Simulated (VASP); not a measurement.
A run of VASP 6.6.1 is set up as follows.

INCAR

```
SYSTEM = Ga4CN4
ALGO = Normal
EDIFF = 1E-6
ENCUT = 520
GGA = PE
ISIF = 2
ISMEAR = -1
LASPH = .TRUE.
LCHARG = .FALSE.
LREAL = .FALSE.
LWAVE = .FALSE.
NBANDS = 48
NELM = 100
PREC = Accurate
SIGMA = 0.1
```

KPOINTS

```
k-points
0
G
  4 4 4
  0 0 0
```

POSCAR

```
Ga4CN4
1.0
    0.0000000000      4.5070000000      4.5070000000
    4.5070000000      0.0000000000      4.5070000000
    2.2535000000      2.2535000000      0.0000000000
Ga N C
4 4 1
Direct
    0.0000000000      0.0000000000      0.0000000000
    0.0000000000      0.5000000000      0.0000000000
    0.5000000000      0.0000000000      0.0000000000
    0.5000000000      0.5000000000      0.0000000000
    0.3750000000      0.3750000000      0.7500000000
    0.3750000000      0.8750000000      0.7500000000
    0.8750000000      0.3750000000      0.7500000000
    0.8750000000      0.8750000000      0.7500000000
    0.2949170180     -0.2050829820      0.2757625915
```

Potentials or basis: VASP PAW PBE potentials, release 64 (Ga_d, N, C).

Run with:

```console
$ cat potpaw_PBE.64/Ga_d/POTCAR potpaw_PBE.64/N/POTCAR potpaw_PBE.64/C/POTCAR > POTCAR
$ mpirun -np 1 vasp_std > vasp.out
```

(1) What does it give for the pressure?

(2) What does it give for the largest force?

(3) What does it give for the band gap on the k mesh?

Results:

(1) 33.0 GPa.

(2) 4.054 eV/Å.

(3) none (metal or under the smearing width).

Caveat: the k mesh is coarse (spacing up to 0.60 Å⁻¹), so the values aren't converged; the pressure on the cell as given is tens of GPa.

Time and hardware: the PBE single point behind this (9 atoms in its input) took 68 s on one MPI rank of Intel Xeon 6975P-C (Granite Rapids). The host was shared, so the time is rough.
